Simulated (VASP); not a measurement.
# Si (P6/mmm) in VASP: further runs, part 2 of 2

VASP 6.6.1. The steps go on from the part before.

**5. Single point, PBE**

This run uses another cell than the first one, of 13.65 Å³/atom, 1.095 times its volume.

The input, INCAR:

```
PREC = Accurate ; ENCUT = 500
EDIFF = 1E-6 ; ISMEAR = -1
SIGMA = 0.1 ; LREAL = F
LASPH = T ; NELM = 120
ALGO = Normal ; ISIF = 2
LWAVE = F ; LCHARG = F
GGA = PE ; NBANDS = 8
GGA_COMPAT = F
```

The input, KPOINTS:

```
Automatic mesh
0
Gamma
  13 13 12
```

The input, POSCAR:

```
Si
1.0
    2.5602538135      0.0000000000      0.0000000000
   -1.2801269067      2.2172446447      0.0000000000
    0.0000000000      0.0000000000      2.4042272653
Si
1
Direct
    0.0000000000      0.0000000000      0.0000000000
```

Command:

```
> cat potpaw_PBE.64/Si/POTCAR > POTCAR
> mpirun -np 1 vasp_std > vasp.out
```

It took 6 s on 1 thread of Intel Xeon Platinum 8488C (Sapphire Rapids), shared host; peak memory 0.12 GiB.

Results (log left out):

| Property | Result |
| --- | --- |
| Free energy | -5.0664 eV |
| Pressure | 13.5 GPa |
| Band gap on the k mesh | zero (band 2 reaches 18.23 eV, above the bottom of band 3 at 6.47 eV) |

Stress tensor (GPa, compression positive):
```
11.75  0.00  0.00
 0.00 11.75  0.00
 0.00  0.00 16.92
```

Levels at points of the mesh, in eV from the Fermi level:
| k point | band 1 | band 2 | band 3 | band 4 | band 5 | band 6 | band 7 |
| --- | --- | --- | --- | --- | --- | --- | --- |
| (0.00, 0.00, 0.00) | -14.82 | 7.55 | 8.58 | 11.12 | 11.12 | 12.52 | 12.52 |
| (0.00, 0.00, 0.50) | -9.52 | -7.74 | 15.17 | 15.17 | 15.47 | 15.47 | 17.03 |

**6. Single point, PBE**

This run uses another cell than the first one, of 14.04 Å³/atom, 1.126 times its volume.

The input, INCAR:

```
SYSTEM = Si
ALGO     = Normal         ! electronic algorithm
EDIFF    = 1E-6           ! SCF threshold, eV
ENCUT    = 500            ! plane-wave cutoff, eV
GGA      = PE             ! functional
GGA_COMPAT= .FALSE.      
ISIF     = 2              ! what is computed and relaxed
ISMEAR   = -1             ! smearing method
LASPH    = .TRUE.         ! aspherical terms in the spheres
LCHARG   = .FALSE.        ! write CHGCAR
LREAL    = .FALSE.        ! projectors in reciprocal space
LWAVE    = .FALSE.        ! write WAVECAR
NBANDS   = 8              ! bands
NELM     = 120            ! most SCF steps
PREC     = Accurate       ! precision mode
SIGMA    = 0.1            ! smearing width, eV
```

The input, KPOINTS:

```
k-points
0
G
  13 13 12
  0 0 0
```

The input, POSCAR:

```
Si
1.0
    2.5846386507      0.0000000000      0.0000000000
   -1.2923193254      2.2383625313      0.0000000000
    0.0000000000      0.0000000000      2.4271260460
Si
1
Direct
    0.0000000000      0.0000000000      0.0000000000
```

Potentials or basis: VASP PAW PBE potentials, release 64 (Si).

Command:

```
> cat potpaw_PBE.64/Si/POTCAR > POTCAR
> mpirun -np 1 vasp_std > vasp.out
```

OUTCAR:

```text
SYSTEM = Si
   EDIFF = 1E-6
   ENCUT = 500
   GGA = PE
   ISIF = 2
   ISMEAR = -1
   LASPH = .TRUE.
   LREAL = .FALSE.
   NELM = 120
   PREC = Accurate

 ion  position               nearest neighbor table
   1  0.000  0.000  0.000-

  LATTYP: Found a hexagonal cell.
 ALAT       =     2.5846386507
 C/A-ratio  =     0.9390581718

  Lattice vectors:

 A1 = (   2.5846386507,   0.0000000000,   0.0000000000)
 A2 = (  -1.2923193254,   2.2383625313,   0.0000000000)
 A3 = (   0.0000000000,   0.0000000000,   2.4271260460)
[... 434 lines left out ...]
  band No.  band energies     occupation
      1      -3.4151      2.00000
      2      14.4916      0.00000
      3      16.8363      0.00000
      4      18.6879      0.00000
      5      20.7259      0.00000
      6      24.2667      0.00000
      7      26.5311      0.00000
      8      31.7573      0.00000

 [... further k-points ...]
[... 5 lines left out ...]
  --------------------------------------------------------------------------------------
  -------------------------------------------------------------------------------------
  Total        0.6743721      0.6743720      1.0479482     -0.0000000     -0.0000000      0.0000000
  in kB       76.9462715     76.9462577    119.5715305     -0.0000000     -0.0000000      0.0000000
  external PRESSURE =      91.1546866 kB  Pullay stress =       0.0000000 kB

 VOLUME and BASIS-vectors are now :
 -----------------------------------------------------------------------------
  energy-cutoff  :      500.00
  volume of cell :       14.04
      direct lattice vectors                 reciprocal lattice vectors
     2.584638651  0.000000000  0.000000000     0.386901279  0.223377578  0.000000000
    -1.292319325  2.238362531  0.000000000     0.000000000  0.446755155  0.000000000
     0.000000000  0.000000000  2.427126046     0.000000000  0.000000000  0.412009917

 POSITION                                       TOTAL-FORCE (eV/Angst)
 -----------------------------------------------------------------------------------
      0.00000      0.00000      0.00000        -0.000000      0.000000      0.000000
 -----------------------------------------------------------------------------------
    total drift:                                0.000000      0.000000      0.000000

  FREE ENERGIE OF THE ION-ELECTRON SYSTEM (eV)
  ---------------------------------------------------
  free  energy   TOTEN  =        -5.0940432284 eV

  energy  without entropy=       -5.0800763587  energy(sigma->0) =       -5.08705979
```

OSZICAR:

```text
N       E                     dE             d eps       ncg     rms          rms(c)
DAV:   1    -0.249145119626E+01   -0.24915E+01   -0.18243E+03  2560   0.372E+02
DAV:   2    -0.508696758324E+01   -0.25955E+01   -0.24632E+01  3480   0.305E+01
DAV:   3    -0.510275215581E+01   -0.15785E-01   -0.15773E-01  2632   0.241E+00
DAV:   4    -0.510276979175E+01   -0.17636E-04   -0.17636E-04  3904   0.870E-02
DAV:   5    -0.510276979843E+01   -0.66767E-08   -0.63102E-08  2656   0.816E-04    0.324E+00
DAV:   6    -0.509745547381E+01    0.53143E-02   -0.21742E-03  2808   0.227E-01    0.187E+00
DAV:   7    -0.509406394810E+01    0.33915E-02   -0.48772E-03  2776   0.355E-01    0.169E-01
DAV:   8    -0.509404825870E+01    0.15689E-04   -0.24862E-04  2856   0.867E-02    0.446E-02
DAV:   9    -0.509404343868E+01    0.48200E-05   -0.16514E-05  3208   0.228E-02    0.178E-02
DAV:  10    -0.509404322841E+01    0.21027E-06   -0.69067E-07  2200   0.594E-03
   1 F= -.50940432E+01 E0= -.50870598E+01  d E =-.139669E-01
```

stdout:

```text
POSCAR found type information on POSCAR Si
 POSCAR found :  1 types and       1 ions
 scaLAPACK will be used
 LDA part: xc-table for (Slater+PW92), standard interpolation
 POSCAR, INCAR and KPOINTS ok, starting setup
 FFT: planning ... GRIDC
 FFT: planning ... GRID_SOFT
 FFT: planning ... GRID
 WAVECAR not read
 entering main loop
```

Wall time 6 s (1 thread of Intel Xeon Platinum 8488C (Sapphire Rapids), shared host); peak memory 0.12 GiB.

Results:

```yaml
Free_energy: -5.0940 eV
Pressure: 9.1 GPa
Band_gap_on_the_k_mesh: zero (band 2 reaches 17.82 eV, above the bottom of band 3 at 6.22 eV)
```

Stress tensor (GPa, compression positive):
```
 7.69  0.00  0.00
 0.00  7.69  0.00
 0.00  0.00 11.96
```

**7. Overview**

```csv
cell,gap on the mesh (eV),pressure (GPa)
"a = 2.484, b = 2.484, c = 2.333 Å, angles 90.0, 90.0, 120.0°, 1 atom",none,31.3
"a = 2.510, b = 2.510, c = 2.357 Å, angles 90.0, 90.0, 120.0°, 1 atom",none,24.4
"a = 2.535, b = 2.535, c = 2.381 Å, angles 90.0, 90.0, 120.0°, 1 atom",none,18.5
"a = 2.560, b = 2.560, c = 2.404 Å, angles 90.0, 90.0, 120.0°, 1 atom",none,13.5
"a = 2.585, b = 2.585, c = 2.427 Å, angles 90.0, 90.0, 120.0°, 1 atom",none,9.1
```

Alike in all rows: task single point; level PBE; potentials or basis VASP PAW PBE potentials, release 64 (Si); no spin polarisation; k mesh 13 × 13 × 12; cutoff (eV) 500; smearing fermi-dirac 0.1 eV.

Absolute energies hang on the potentials; compare differences alone.
